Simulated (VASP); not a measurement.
# LaTl (Pm-3m) in VASP: single point with LDA

Aim: the single point of LaTl with LDA.

Program: VASP 6.6.1. These are calculated values, not measurements. Logs are shortened: lines on timing, memory, paths and dates and some standing lists are left out, and cuts for length are marked.

## (1) Starting point

Symmetry: Pm-3m, No. 221, cubic system. The conventional cell has a = 3.972 Å, b = 3.972 Å, c = 3.972 Å, α = 90.00°, β = 90.00°, γ = 90.00°. La (site symmetry m-3m) is surrounded by 8 Tl at 3.44 Å. Around Tl (site symmetry m-3m) lie 8 La at 3.44 Å.

The cell comes from a database or a generator and needn't be the stable form of this composition.

## (2) Single point, LDA

INCAR reads:

```
  PREC = Accurate
  ENCUT = 520
  EDIFF = 1E-6
  ISMEAR = -1
  SIGMA = 0.08
  LREAL = F
  LASPH = T
  NELM = 100
  ALGO = Normal
  ISIF = 2
  LWAVE = F
  LCHARG = F
  GGA = CA
  NBANDS = 19
```

KPOINTS reads:

```
Automatic mesh
0
Gamma
  9 9 9
```

POSCAR reads:

```
LaTl
1.0
    3.9723779900      0.0000000000      0.0000000000
    0.0000000000      3.9723779900      0.0000000000
    0.0000000000      0.0000000000      3.9723779900
La Tl
1 1
Direct
    0.0000000000      0.0000000000      0.0000000000
    0.5000000000      0.5000000000      0.5000000000
```

Potentials or basis: VASP PAW LDA potentials, release 64 (La, Tl_d).

On the command line:

```bash
> cat potpaw_LDA.64/La/POTCAR potpaw_LDA.64/Tl_d/POTCAR > POTCAR
> mpirun -np 1 vasp_std > vasp.out
```

OUTCAR:

```text
PREC = Accurate
   ENCUT = 520
   EDIFF = 1E-6
   ISMEAR = -1
   LREAL = F
   LASPH = T
   NELM = 100
   ISIF = 2
   GGA = CA

 ion  position               nearest neighbor table
   1  0.000  0.000  0.000-   2 3.44   2 3.44   2 3.44   2 3.44   2 3.44   2 3.44   2 3.44   2 3.44

   2  0.500  0.500  0.500-   1 3.44   1 3.44   1 3.44   1 3.44   1 3.44   1 3.44   1 3.44   1 3.44

  LATTYP: Found a simple cubic cell.
 ALAT       =     3.9723779900

  Lattice vectors:

 A1 = (   3.9723779900,   0.0000000000,   0.0000000000)
 A2 = (   0.0000000000,   3.9723779900,   0.0000000000)
 A3 = (   0.0000000000,   0.0000000000,   3.9723779900)

Analysis of symmetry for initial positions (statically):
=====================================================================
 Subroutine PRICEL returns:
 Original cell was already a primitive cell.

 Routine SETGRP: Setting up the symmetry group for a
 simple cubic supercell.

 Subroutine GETGRP returns: Found 48 space group operations
 (whereof 48 operations were pure point group operations)
 out of a pool of 48 trial point group operations.

The static configuration has the point symmetry O_h .

Analysis of symmetry for dynamics (positions and initial velocities):
=====================================================================
 Subroutine PRICEL returns:
 Original cell was already a primitive cell.

 Routine SETGRP: Setting up the symmetry group for a
 simple cubic supercell.

 Subroutine GETGRP returns: Found 48 space group operations
 (whereof 48 operations were pure point group operations)
 out of a pool of 48 trial point group operations.

The dynamic configuration has the point symmetry O_h .

 Subroutine INISYM returns: Found 48 space group operations
 (whereof 48 operations are pure point group operations),
 and found     1 'primitive' translations

----------------------------------------------------------------------------------------

                                     Primitive cell

  volume of cell :      62.6833

  direct lattice vectors                    reciprocal lattice vectors
     3.972377990  0.000000000  0.000000000     0.251738380  0.000000000  0.000000000
     0.000000000  3.972377990  0.000000000     0.000000000  0.251738380  0.000000000
     0.000000000  0.000000000  3.972377990     0.000000000  0.000000000  0.251738380

  length of vectors
[... 79 lines left out ...]
   LASPH  =      T    aspherical Exc in radial PAW
   ENCUT  =  520.0 eV  38.22 Ry    6.18 a.u.   7.39  7.39  7.39*2*pi/ulx,y,z
   NELM   =    100;   NELMIN=  2; NELMDL= -5     # of ELM steps
   EDIFF  = 0.1E-05   stopping-criterion for ELM
   LREAL  =      F    real-space projection
   EDIFFG = 0.1E-04   stopping-criterion for IOM
   NSW    =      0    number of steps for IOM
   IBRION =     -1    ionic relax: 0-MD 1-quasi-New 2-CG
   NFREE  =      0    steps in history (QN), initial steepest desc. (CG)
   ISIF   =      2    stress and relaxation
   ISYM   =      2    0-nonsym 1-usesym 2-fastsym
   POTIM  = 0.5000    time-step for ionic-motion
   TEBEG  =    0.0;   TEEND  =   0.0 temperature during run
   PSTRESS=    0.0 pullay stress
   NELECT =      24.0000    total number of electrons
   NUPDOWN=      -1.0000    fix difference up-down
   EMIN   =  10.00;   EMAX   =-10.00  energy-range for DOS
   EFERMI =   0.00;   METHOD = LEGACY
   ISMEAR =    -1;   SIGMA  =   0.08  broadening in eV -4-tet -1-fermi 0-gaus
   EFERMI_NEDOS =   21; number of points for ismear=-14 and -15
   IALGO  =     38    algorithm
   IMIX   =      4    mixing-type and parameters
     AMIX     =   0.40;   BMIX     =  1.00
     AMIX_MAG =   1.60;   BMIX_MAG =  1.00
  volume/ion in A,a.u.               =      31.34       211.50
  Fermi-wavevector in a.u.,A,eV,Ry     =   1.188761  2.246433 19.227121  1.413154
  Thomas-Fermi vector in A             =   2.324884
   LORBIT       =      0    0 simple, 1 ext, 2 COOP (PROOUT), +10 PAW based schemes
   GGA     = CA    functional components
   LHFCALC =     F    Hartree Fock is set to
   AEXX    =    0.0000 exact exchange contribution
   IVDW    =     0    specifies the selected vdW correction
   LEPSILON=     F    determine dielectric tensor
   LRPA    =     F    only Hartree local field effects (RPA)
 non-spin polarized calculation
  energy-cutoff  :      520.00
  volume of cell :       62.68
 maximum number of plane-waves:      1743
 NGX is ok and might be reduce to    30
   NGX = 15   NGY = 15   NGZ = 15

 number of electron      24.0000003 magnetization

 Free energy of the ion-electron system (eV)
  ---------------------------------------------------
  ext. energy  EPLUGINS =         0.00000000
  ---------------------------------------------------
  free energy    TOTEN  =        -9.44892497 eV

  energy without entropy =       -9.41292325  energy(sigma->0) =       -9.43092411

 E-fermi :   7.5955     XC(G=0): -10.3019

 val. band max:        7.5823283451   @ k =   0.3333   0.3333   0.3333
 cond. band min:       7.6696176781   @ k =   0.4444   0.1111   0.0000
 fundamental gap:      0.0872893330
 Fermi energy:         7.5954957779

 k-point     1 :       0.0000    0.0000    0.0000
  band No.  band energies     occupation
      1     -25.3286      2.00000
      2      -8.8573      2.00000
      3      -8.8573      2.00000
      4      -8.8573      2.00000
      5      -3.7867      2.00000
      6      -3.7867      2.00000
[... 505 lines left out ...]
      6      -3.7053      2.00000
[... 11 lines left out ...]
     18       9.2500      0.00000
     19       9.3077      0.00000

 [... further k-points ...]

------------------------ aborting loop because EDIFF is reached ----------------------------------------

  FORCE on cell =-STRESS in cart. coord.  units (eV):
  Direction    XX          YY          ZZ          XY          YZ          ZX
  --------------------------------------------------------------------------------------
  -------------------------------------------------------------------------------------
  Total       -1.4036398     -1.4036398     -1.4036398     -0.0000000      0.0000000     -0.0000000
  in kB      -35.8768695    -35.8768695    -35.8768695     -0.0000000      0.0000000     -0.0000000
  external PRESSURE =     -35.8768695 kB  Pullay stress =       0.0000000 kB

 VOLUME and BASIS-vectors are now :
 -----------------------------------------------------------------------------
  energy-cutoff  :      520.00
  volume of cell :       62.68
      direct lattice vectors                 reciprocal lattice vectors
     3.972377990  0.000000000  0.000000000     0.251738380  0.000000000  0.000000000
     0.000000000  3.972377990  0.000000000     0.000000000  0.251738380  0.000000000
     0.000000000  0.000000000  3.972377990     0.000000000  0.000000000  0.251738380

 POSITION                                       TOTAL-FORCE (eV/Angst)
 -----------------------------------------------------------------------------------
      0.00000      0.00000      0.00000         0.000000      0.000000      0.000000
      1.98619      1.98619      1.98619         0.000000      0.000000      0.000000
 -----------------------------------------------------------------------------------
    total drift:                                0.000000      0.000000      0.000000

  FREE ENERGIE OF THE ION-ELECTRON SYSTEM (eV)
  ---------------------------------------------------
  free  energy   TOTEN  =        -9.4489249662 eV

  energy  without entropy=       -9.4129232468  energy(sigma->0) =       -9.43092411
```

OSZICAR:

```text
N       E                     dE             d eps       ncg     rms          rms(c)
DAV:   1     0.222367484484E+03    0.22237E+03   -0.99184E+03  1362   0.178E+03
DAV:   2     0.135423953248E+02   -0.20883E+03   -0.18912E+03  1786   0.275E+02
DAV:   3    -0.807603145962E+01   -0.21618E+02   -0.20481E+02  1647   0.136E+02
DAV:   4    -0.958983676964E+01   -0.15138E+01   -0.14682E+01  2543   0.230E+01
DAV:   5    -0.961590339556E+01   -0.26067E-01   -0.25951E-01  1876   0.292E+00    0.308E+00
DAV:   6    -0.947386531870E+01    0.14204E+00   -0.46584E-01  2044   0.453E+00    0.204E+00
DAV:   7    -0.945392018064E+01    0.19945E-01   -0.44966E-02  1868   0.150E+00    0.110E+00
DAV:   8    -0.944902490598E+01    0.48953E-02   -0.60088E-03  2400   0.469E-01    0.117E-01
DAV:   9    -0.944892193768E+01    0.10297E-03   -0.39291E-04  2171   0.156E-01    0.202E-02
DAV:  10    -0.944892453604E+01   -0.25984E-05   -0.38461E-05  2025   0.509E-02    0.131E-02
DAV:  11    -0.944892496617E+01   -0.43013E-06   -0.63667E-06  2011   0.174E-02
   1 F= -.94489250E+01 E0= -.94309241E+01  d E =-.360017E-01
```

stdout:

```text
POSCAR found type information on POSCAR LaTl
 POSCAR found :  2 types and       2 ions
 scaLAPACK will be used
 LDA part: xc-table for (Slater(with rela. corr.)+CA(PZ))
 , standard interpolation
 POSCAR, INCAR and KPOINTS ok, starting setup
 FFT: planning ... GRIDC
 FFT: planning ... GRID_SOFT
 FFT: planning ... GRID
 WAVECAR not read
 entering main loop
```

Wall time 14 s (1 thread of Intel Xeon 6975P-C (Granite Rapids), shared host); peak memory 0.19 GiB.

Results:

* Free energy: -9.4489 eV
* Pressure: -3.6 GPa
* Band gap on the k mesh: none (metal or under the smearing width)
